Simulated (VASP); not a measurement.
**YCo5: cell size against the level of theory**

How close do the usual functionals, with and without dispersion, come to the cell of YCo5? The levels: PBEsol, LDA, PBE, r2SCAN and PBEsol + D3(BJ). The start is a cell from a database of measured crystal structures.

Calculated with VASP 6.6.1; PBEsol, spin-polarised from a ferromagnetic start; plane waves and PAW (Y_sv, Co), in the first sound run; inputs show where later runs differ.

Experimental background.

“Magnetic properties of YCo5 compound at high pressure” (2018, arxiv:1806.04650) reports for YCo5, CaCu5-type hexagonal, by neutron diffraction, Rietveld (induction melted, annealed at 1050 C, 290 K): lattice constant a (a at ambient pressure) 4.945 ± 0.003 Å; lattice constant c (c at ambient pressure) 3.968 ± 0.004 Å.

## Step 1: The starting structure

Before any relaxation, the start is as follows. Symmetry: P6/mmm, No. 191, hexagonal system. The conventional cell has a = 4.914 Å, b = 4.914 Å, c = 3.982 Å, α = 90.00°, β = 90.00°, γ = 120.00°. Y has 18 Co at 2.84 to 3.16 Å nearest. Nearest to Co lie 9 Co at 2.44 to 2.84 Å and 3 Y at 2.84 Å. Nearest to Co lie 8 Co at 2.44 to 2.46 Å and 4 Y at 3.16 Å. Farther neighbours are not listed.

As a file:

```cif
data_structure
_symmetry_space_group_name_H-M 'P 1'
_symmetry_Int_Tables_number 1
_cell_length_a 4.9140
_cell_length_b 4.9140
_cell_length_c 3.9820
_cell_angle_alpha 90.000
_cell_angle_beta 90.000
_cell_angle_gamma 120.000
_cell_volume 83.27
loop_
_atom_site_label
_atom_site_type_symbol
_atom_site_fract_x
_atom_site_fract_y
_atom_site_fract_z
_atom_site_occupancy
Y1 Y 0.00000 0.00000 0.00000 1
Co2 Co 0.33333 0.66667 0.00000 1
Co3 Co 0.66667 0.33333 0.00000 1
Co4 Co 0.50000 0.00000 0.50000 1
Co5 Co 0.50000 0.50000 0.50000 1
Co6 Co 0.00000 0.50000 0.50000 1
```

## Step 2: Relaxation with PBEsol

Properties are meant for the cell that this level of theory prefers, so cell and atoms are relaxed first (ISIF = 3) until forces and stress are small; EDIFFG sets the threshold. PBEsol restores the gradient expansion of exchange and is tuned for the cells of solids.

File INCAR:

```
SYSTEM = YCo5
PREC = Accurate
ENCUT = 520
EDIFF = 1E-06
NELM = 100
ISMEAR = -1
SIGMA = 0.05
LREAL = .FALSE.
ALGO = Normal
GGA = PS
NBANDS = 43
ISPIN = 2
MAGMOM = 0 2 2 2 2 2
LASPH = .TRUE.
LMAXMIX = 4
LORBIT = 11
LWAVE = .FALSE.
LCHARG = .FALSE.
KPAR = 2
IBRION = 2
NSW = 60
ISIF = 3
EDIFFG = -0.01
```

File POSCAR:

```
YCo5
1.0
    4.9140000000      0.0000000000      0.0000000000
   -2.4570000000      4.2556488342      0.0000000000
    0.0000000000      0.0000000000      3.9820000000
Y Co
1 5
Direct
    0.0000000000      0.0000000000      0.0000000000
    0.3333333333      0.6666666667      0.0000000000
    0.6666666667      0.3333333333      0.0000000000
    0.5000000000      0.0000000000      0.5000000000
    0.5000000000      0.5000000000      0.5000000000
    0.0000000000      0.5000000000      0.5000000000
```

File KPOINTS:

```
Automatic mesh
0
Gamma
5 5 6
0 0 0
```

PAW data sets: Y_sv and Co (PBE family, release 64).

Launch:

```sh
mpirun -np 2 vasp_std
```

Log:

```text
[banner, memory and clock lines left out]
running    2 mpi-ranks, on    1 nodes
 distrk:  each k-point on    1 cores,    2 groups
 distr:  one band on    1 cores,    1 groups

 POSCAR found type information on POSCAR Y Co
 POSCAR found :  2 types and       6 ions
|                                                                             |
|               ----> ADVICE to this user running VASP <----                  |
|                                                                             |
|     You enforced a specific xc type in the INCAR file but a different       |
|     [... a line on the potential file left out ...]
|     I HOPE YOU KNOW WHAT YOU ARE DOING!                                     |
|                                                                             |

 LDA part: xc-table for (Slater+PW92), standard interpolation
 POSCAR, INCAR and KPOINTS ok, starting setup
 FFT: planning ... GRIDC
 FFT: planning ... GRID_SOFT
 FFT: planning ... GRID
 WAVECAR not read
 entering main loop
       N       E                     dE             d eps       ncg     rms          rms(c)
DAV:   1     0.429863432363E+03    0.42986E+03   -0.24540E+04  3440   0.164E+03
DAV:   2    -0.169112340768E+02   -0.44677E+03   -0.42273E+03  3440   0.363E+02
DAV:   3    -0.515778848888E+02   -0.34667E+02   -0.31287E+02  3806   0.122E+02
DAV:   4    -0.531987789670E+02   -0.16209E+01   -0.16030E+01  5287   0.218E+01
DAV:   5    -0.532306741213E+02   -0.31895E-01   -0.31856E-01  4599   0.269E+00    0.543E+01
DAV:   6    -0.571480804886E+02   -0.39174E+01   -0.80447E+01  3941   0.109E+02    0.368E+01
DAV:   7    -0.603805576505E+02   -0.32325E+01   -0.57557E+01  4026   0.141E+02    0.464E+01
DAV:   8    -0.459873066169E+02    0.14393E+02   -0.21595E+01  4570   0.707E+01    0.178E+01
DAV:   9    -0.460009421426E+02   -0.13636E-01   -0.36914E+00  4304   0.198E+01    0.152E+01
DAV:  10    -0.459171107228E+02    0.83831E-01   -0.90415E-01  4252   0.140E+01    0.855E+00
DAV:  11    -0.459945046300E+02   -0.77394E-01   -0.40197E-01  4216   0.687E+00    0.438E+00
DAV:  12    -0.459789426506E+02    0.15562E-01   -0.65435E-02  5039   0.470E+00    0.206E+00
DAV:  13    -0.459713355945E+02    0.76071E-02   -0.30641E-02  4940   0.219E+00    0.692E-01
DAV:  14    -0.459747132704E+02   -0.33777E-02   -0.71338E-03  4174   0.118E+00    0.307E-01
DAV:  15    -0.459749260061E+02   -0.21274E-03   -0.93984E-04  4662   0.337E-01    0.148E-01
DAV:  16    -0.459749415826E+02   -0.15577E-04   -0.26151E-04  4502   0.186E-01    0.652E-02
DAV:  17    -0.459749408405E+02    0.74207E-06   -0.27427E-05  4700   0.610E-02    0.206E-02
DAV:  18    -0.459749421923E+02   -0.13517E-05   -0.26943E-06  3020   0.258E-02    0.765E-03
DAV:  19    -0.459749420876E+02    0.10466E-06   -0.10284E-06  1901   0.107E-02
   1 F= -.45974942E+02 E0= -.45933439E+02  d E =-.459749E+02  mag=     7.1016
 curvature:   0.00 expect dE= 0.000E+00 dE for cont linesearch  0.000E+00
 trial: gam= 0.00000 g(F)=  0.178E-46 g(S)=  0.480E+00 ort = 0.000E+00 (trialstep = 0.100E+01)
 search vector abs. value=  0.480E+00
 bond charge predicted
       N       E                     dE             d eps       ncg     rms          rms(c)
DAV:   1    -0.551308621914E+02   -0.91559E+01   -0.10930E+02  4185   0.972E+01    0.339E+01
DAV:   2    -0.555834179230E+02   -0.45256E+00   -0.74735E+01  3971   0.108E+02    0.357E+01
DAV:   3    -0.476488351311E+02    0.79346E+01   -0.30654E+01  3962   0.694E+01    0.199E+01
DAV:   4    -0.465071971876E+02    0.11416E+01   -0.80877E+00  4118   0.494E+01    0.105E+01
DAV:   5    -0.460168402224E+02    0.49036E+00   -0.19289E+00  5726   0.163E+01    0.567E+00
DAV:   6    -0.459762763996E+02    0.40564E-01   -0.25554E-01  5161   0.388E+00    0.473E+00
DAV:   7    -0.459845844369E+02   -0.83080E-02   -0.26344E-02  5587   0.129E+00    0.278E+00
DAV:   8    -0.459856687629E+02   -0.10843E-02   -0.54586E-02  6135   0.191E+00    0.943E-01
DAV:   9    -0.459846012954E+02    0.10675E-02   -0.10439E-02  4538   0.131E+00    0.373E-01
DAV:  10    -0.459851973632E+02   -0.59607E-03   -0.13521E-03  5015   0.286E-01    0.244E-01
DAV:  11    -0.459853589473E+02   -0.16158E-03   -0.44265E-04  5275   0.236E-01    0.126E-01
DAV:  12    -0.459854498444E+02   -0.90897E-04   -0.24795E-04  5808   0.921E-02    0.497E-02
DAV:  13    -0.459854487155E+02    0.11289E-05   -0.45541E-05  5025   0.738E-02    0.289E-02
DAV:  14    -0.459854507673E+02   -0.20518E-05   -0.80211E-06  4608   0.234E-02    0.173E-02
DAV:  15    -0.459854500508E+02    0.71652E-06   -0.97749E-07  2501   0.171E-02
   2 F= -.45985450E+02 E0= -.45946125E+02  d E =-.105080E-01  mag=     6.7207
[... from here on, the cycles between the ionic steps are left out ...]
   3 F= -.46106576E+02 E0= -.46067776E+02  d E =-.131634E+00  mag=     6.9460
   4 F= -.46106557E+02 E0= -.46067787E+02  d E =-.131615E+00  mag=     6.9425
   5 F= -.46076259E+02 E0= -.46037520E+02  d E =-.101317E+00  mag=     6.8521
   6 F= -.46106422E+02 E0= -.46067645E+02  d E =-.131480E+00  mag=     6.9392
   7 F= -.46107326E+02 E0= -.46068611E+02  d E =-.903830E-03  mag=     6.9526
   8 F= -.46107339E+02 E0= -.46068622E+02  d E =-.917343E-03  mag=     6.9513
   9 F= -.46107329E+02 E0= -.46068607E+02  d E =-.907617E-03  mag=     6.9501
 curvature:  -0.36 expect dE=-0.247E-03 dE for cont linesearch -0.908E-06
 trial: gam= 0.27121 g(F)=  0.171E-46 g(S)=  0.684E-03 ort = 0.751E-04 (trialstep = 0.871E+00)
 search vector abs. value=  0.890E-03
 bond charge predicted
       N       E                     dE             d eps       ncg     rms          rms(c)
DAV:   1    -0.461099372418E+02   -0.26074E-02   -0.69691E-02  3653   0.166E+00    0.399E-01
DAV:   2    -0.461091480130E+02    0.78923E-03   -0.91360E-03  4044   0.125E+00    0.489E-01
DAV:   3    -0.461102293593E+02   -0.10813E-02   -0.62330E-03  4133   0.170E+00    0.883E-01
DAV:   4    -0.461078418213E+02    0.23875E-02   -0.29829E-03  4087   0.123E+00    0.133E-01
DAV:   5    -0.461077090235E+02    0.13280E-03   -0.57361E-04  5060   0.165E-01    0.141E-01
DAV:   6    -0.461076629373E+02    0.46086E-04   -0.52845E-05  4787   0.901E-02    0.733E-02
DAV:   7    -0.461076523994E+02    0.10538E-04   -0.17764E-05  5232   0.367E-02    0.260E-02
DAV:   8    -0.461076515696E+02    0.82974E-06   -0.44897E-06  4170   0.195E-02
  10 F= -.46107652E+02 E0= -.46069002E+02  d E =-.322189E-03  mag=     6.9473
 trial-energy change:   -0.000322  1 .order   -0.000330   -0.000614   -0.000046
 step:   0.9482(harm=  0.9414)  dis= 0.00000  next Energy=   -46.107654 (dE=-0.324E-03)
 reached required accuracy - stopping structural energy minimisation
```

Run time: 6.4 min. Hardware: 2 MPI ranks of Intel Xeon 6975P-C (Granite Rapids), shared host; peak memory 0.66 GiB; 13 min of CPU time.

The logs omit lines about the potential files and the build; timing stands in the text.

From OUTCAR (step 2):

```text
ion  position               nearest neighbor table
   1  0.000  0.000  0.000-   2 2.84   3 2.84   3 2.84   2 2.84   3 2.84   2 2.84   4 3.16   4 3.16
                             4 3.16   4 3.16   6 3.16   6 3.16   6 3.16   5 3.16   5 3.16   6 3.16
   2  0.333  0.667  0.000-   6 2.44   6 2.44   4 2.44   4 2.44   5 2.44   5 2.44   1 2.84   3 2.84
                             3 2.84   1 2.84   1 2.84   3 2.84
   3  0.667  0.333  0.000-   6 2.44   6 2.44   4 2.44   4 2.44   5 2.44   5 2.44   2 2.84   1 2.84
                             2 2.84   1 2.84   1 2.84   2 2.84
   4  0.500  0.000  0.500-   2 2.44   3 2.44   2 2.44   3 2.44   5 2.46   6 2.46   5 2.46   6 2.46
                             1 3.16   1 3.16   1 3.16   1 3.16
   5  0.500  0.500  0.500-   2 2.44   3 2.44   2 2.44   3 2.44   6 2.46   6 2.46   4 2.46   4 2.46
                             1 3.16   1 3.16   1 3.16   1 3.16
   6  0.000  0.500  0.500-   2 2.44   3 2.44   2 2.44   3 2.44   5 2.46   5 2.46   4 2.46   4 2.46
                             1 3.16   1 3.16   1 3.16   1 3.16

  LATTYP: Found a hexagonal cell.
 ALAT       =     4.9140000000
 C/A-ratio  =     0.8103378103

 Subroutine GETGRP returns: Found 24 space group operations
 (whereof 24 operations were pure point group operations)

The static configuration has the point symmetry D_6h.

 Found     20 irreducible k-points:

   k-points           NKPTS =     20   k-points in BZ     NKDIM =     20   number of bands    NBANDS=     43

   dimension x,y,z NGX =    40 NGY =   40 NGZ =   30
   dimension x,y,z NGXF=    80 NGYF=   80 NGZF=   60

   ENCUT  =  520.0 eV  38.22 Ry    6.18 a.u.   9.14  9.14  7.40*2*pi/ulx,y,z

   NELECT =      56.0000    total number of electrons

 k-points in reciprocal lattice and weights: Automatic mesh
   0.00000000  0.00000000  0.00000000       0.007
   0.20000000  0.00000000  0.00000000       0.040
   0.40000000  0.00000000  0.00000000       0.040
   0.20000000  0.20000000  0.00000000       0.040
   0.40000000  0.20000000  0.00000000       0.040
   0.00000000  0.00000000  0.16666667       0.013
   0.20000000  0.00000000  0.16666667       0.080
   0.40000000  0.00000000  0.16666667       0.080
   0.20000000  0.20000000  0.16666667       0.080
[...]
0.20000000  0.20000000  0.50000000       0.040
   0.40000000  0.20000000  0.50000000       0.040

 average (electrostatic) potential at core
       1 -31.1568       2 -80.0455       3 -80.0455       4 -80.0371       5 -80.0371
       6 -80.0371

 E-fermi :   8.2562

 spin component 1
 k-point     1 :       0.0000    0.0000    0.0000
  band No.  band energies     occupation
    ...
     26       7.0097      1.00000
     27       7.0097      1.00000
     28       7.9462      0.99798
     29       7.9674      0.99691
     30       7.9674      0.99691
     31       9.4226      0.00000
     32       9.6134      0.00000
     33       9.6134      0.00000
     34       9.8679      0.00000
     35      10.4815      0.00000
    ...

 k-point     2 :       0.2000    0.0000    0.0000
  band No.  band energies     occupation
    ...
     27       6.9666      1.00000
     28       7.4139      1.00000
     29       7.5375      1.00000
     30       7.8814      0.99944
     31       7.9679      0.99688
     32       9.3865      0.00000
     33       9.5672      0.00000
     34      10.1196      0.00000
     35      11.1826      0.00000
     36      11.2357      0.00000
    ...

 k-point     3 :       0.4000    0.0000    0.0000
  band No.  band energies     occupation
    ...
     27       6.8674      1.00000
     28       6.8760      1.00000
     29       6.9159      1.00000
     30       7.0835      1.00000
     31       7.9689      0.99682
     32       8.5552      0.00253
     33       9.7205      0.00000
     34      10.3886      0.00000
     35      11.0800      0.00000
     36      11.4041      0.00000
    ...

 k-point     4 :       0.2000    0.2000    0.0000
  band No.  band energies     occupation
    ...
     28       6.8966      1.00000
     29       6.9907      1.00000
     30       7.4989      1.00000
     31       7.9677      0.99689
     32       8.1048      0.95383
     33      10.0114      0.00000
     34      10.4318      0.00000
     35      11.1969      0.00000
     36      11.3645      0.00000
     37      12.2671      0.00000
    ...

 k-point     5 :       0.4000    0.2000    0.0000
  band No.  band energies     occupation
    ...
     28       6.7814      1.00000
     29       6.9942      1.00000
     30       7.0749      1.00000
     31       7.7679      0.99994
     32       7.9674      0.99691
     33      10.0648      0.00000
     34      10.7557      0.00000
     35      11.1591      0.00000
     36      11.3032      0.00000
     37      11.8358      0.00000
    ...

 k-point     6 :       0.0000    0.0000    0.1667
  band No.  band energies     occupation
    ...
     26       7.0680      1.00000
     27       7.0680      1.00000
     28       7.6166      1.00000
     29       7.6166      1.00000
     30       7.9463      0.99797
     31       8.3869      0.06829
     32       9.3999      0.00000
     33       9.4290      0.00000
     34       9.4290      0.00000
     35      10.2875      0.00000
    ...

  Total        0.0293230      0.0293230     -0.0067667      0.0000000      0.0000000      0.0000000
  in kB        0.5965590      0.5965590     -0.1376642      0.0000000      0.0000000      0.0000000
  external PRESSURE =       0.3518179 kB  Pullay stress =       0.0000000 kB

  energy-cutoff  :      520.00
  volume of cell :       78.75
      direct lattice vectors                 reciprocal lattice vectors
     4.842728624  0.000000000 -0.000000000     0.206495155  0.119220034  0.000000000
    -2.421364312  4.193926012  0.000000000    -0.000000000  0.238440067  0.000000000
    -0.000000000 -0.000000000  3.877527010     0.000000000 -0.000000000  0.257896334

 POSITION                                       TOTAL-FORCE (eV/Angst)
 -----------------------------------------------------------------------------------
      2.42136      4.19393      3.87753         0.000000     -0.000000     -0.000000
     -0.00000      2.79595      0.00000        -0.000000     -0.000000     -0.000000
      2.42136      1.39798      3.87753         0.000000      0.000000      0.000000
      2.42136      0.00000      1.93876         0.000000     -0.000000     -0.000000
      1.21068      2.09696      1.93876         0.000000      0.000000     -0.000000
      3.63205      2.09696      1.93876         0.000000      0.000000     -0.000000
 -----------------------------------------------------------------------------------
    total drift:                               -0.000000     -0.000000     -0.000000

  FREE ENERGIE OF THE ION-ELECTRON SYSTEM (eV)
  ---------------------------------------------------
  free  energy   TOTEN  =       -46.1076515696 eV

  energy  without entropy=      -46.0303533817  energy(sigma->0) =      -46.06900248

 reached required accuracy - stopping structural energy minimisation

 total charge
# of ion       s       p       d       f       tot
--------------------------------------------------
    1        2.238   6.464   1.104   0.059   9.864
    2        0.530   0.503   7.299   0.000   8.332
    3        0.530   0.503   7.299   0.000   8.332
    4        0.535   0.519   7.267   0.000   8.322
    5        0.535   0.519   7.267   0.000   8.322
    6        0.535   0.519   7.267   0.000   8.322
--------------------------------------------------
tot          4.904   9.027  37.502   0.059  51.492

 magnetization (x)
# of ion       s       p       d       f       tot
--------------------------------------------------
    1       -0.015  -0.075  -0.204  -0.002  -0.295
    2        0.003  -0.039   1.494   0.000   1.458
    3        0.003  -0.039   1.494   0.000   1.458
    4       -0.005  -0.033   1.522   0.000   1.484
    5       -0.005  -0.033   1.522   0.000   1.484
    6       -0.005  -0.033   1.522   0.000   1.484
--------------------------------------------------
tot         -0.024  -0.252   7.351  -0.002   7.073

[... 6 further parts left out ...]
```

CONTCAR:

```
YCo5
   1.00000000000000
     4.8427286236884628    0.0000000000000000   -0.0000000000000000
    -2.4213643118442314    4.1939260117513859    0.0000000000000000
    -0.0000000000000000   -0.0000000000000000    3.8775270102470754
  Y               Co
     1     5
Direct
     1.0000000000000000    1.0000000000000000    1.0000000000000000
     0.3333333332999970    0.6666666667000030    0.0000000000000000
     0.6666666667000030    0.3333333332999970    1.0000000000000000
     0.5000000000000000    0.0000000000000000    0.5000000000000000
     0.5000000000000000    0.5000000000000000    0.5000000000000000
     1.0000000000000000    0.5000000000000000    0.5000000000000000
```

The magnetic state follows from one typed start and may not be the lowest. The k-mesh is coarse for a metal. The PAW data sets were made with PBE, which is usual practice but a small mismatch for other functionals. The run keeps the 24 symmetry operations of its start, so it cannot find a distortion of lower symmetry.

The steps of the relaxation:

| step | energy less that of the first step (eV) | largest force (eV/Å) | pressure (GPa) | volume (Å³) |
| --- | --- | --- | --- | --- |
| 1 | 0.0000 | 0.0000 | -8.48 | 83.27 |
| 2 | -0.0105 | 0.0000 | 10.07 | 74.73 |
| 3 | -0.1316 | 0.0000 | 0.05 | 78.73 |
| 4 | -0.1316 | 0.0000 | -0.07 | 78.64 |
| 5 | -0.1013 | 0.0000 | 4.84 | 76.67 |
| 6 | -0.1315 | 0.0000 | 0.43 | 78.55 |
| 7 | -0.1324 | 0.0000 | -0.36 | 78.92 |
| 8 | -0.1324 | 0.0000 | -0.33 | 78.88 |
| 9 | -0.1324 | 0.0000 | -0.23 | 78.84 |
| 10 | -0.1327 | 0.0000 | 0.04 | 78.75 |

| conventional cell, symmetrised | before | after | change |
| --- | --- | --- | --- |
| a (Å) | 4.914 | 4.843 | -1.5 % |
| b (Å) | 4.914 | 4.843 | -1.5 % |
| c (Å) | 3.982 | 3.878 | -2.6 % |
| volume (Å³/atom) | 13.88 | 13.13 | -5.4 % |

The relaxed structure:

```xyz
6
Lattice="4.8427 0.0000 0.0000 -2.4214 4.1939 0.0000 0.0000 0.0000 3.8775" Properties=species:S:1:pos:R:3 pbc="T T T"
Y     0.0000    0.0000    0.0000
Co    0.0000    2.7960    0.0000
Co    2.4214    1.3980    0.0000
Co    2.4214    0.0000    1.9388
Co    1.2107    2.0970    1.9388
Co   -1.2107    2.0970    1.9388
```

Numbers from this step:

- electrons: 56
- bands: 43
- irreducible k-points: 20
- symmetry operations: 24
- free energy (TOTEN): -46.11 eV
- energy at zero smearing: -46.07 eV
- Fermi energy: 8.256 eV
- pressure: 0.03518 GPa
- moment of the cell, from the last line of the log: 6.947 μB
- metallic: yes
- SCF cycles over all ionic steps: 112

Spin moment in the PAW sphere by atom:

| atom | spin moment in the PAW sphere (μB) |
| --- | --- |
| Y1 | -0.29 |
| Co2 | 1.46 |
| Co3 | 1.46 |
| Co4 | 1.48 |
| Co5 | 1.48 |
| Co6 | 1.48 |

It ends with forces that vanish by symmetry and a pressure of 0.04 GPa. The volume lies -5.4 % from that of the database's start, which holds the thermal and zero-point expansion of its experiment. The conventional cell has a = 4.843 and c = 3.878 Å. The largest moment is 1.48 μB.

(Continued in part 2 of 3.)

[Lines on the potential files, build, host, timing and source positions are cut from VASP's logs without a mark.]

[Logs are printed without paths, hosts, clocks, repeated set-up lines and the standing remarks that a program may print on its own settings, such as how far it seeks lower states.]

[Hosts, paths, dates, database ids (printed as entryN), source tags and the programs' standing remarks are cut or masked in the printed files.]

[A measured line is paired with the nearest computed mode of its activity, which favours agreement.]

[In band tables of VASP the shares of atoms and orbitals are scaled to a sum of 1 inside the atoms' spheres.]
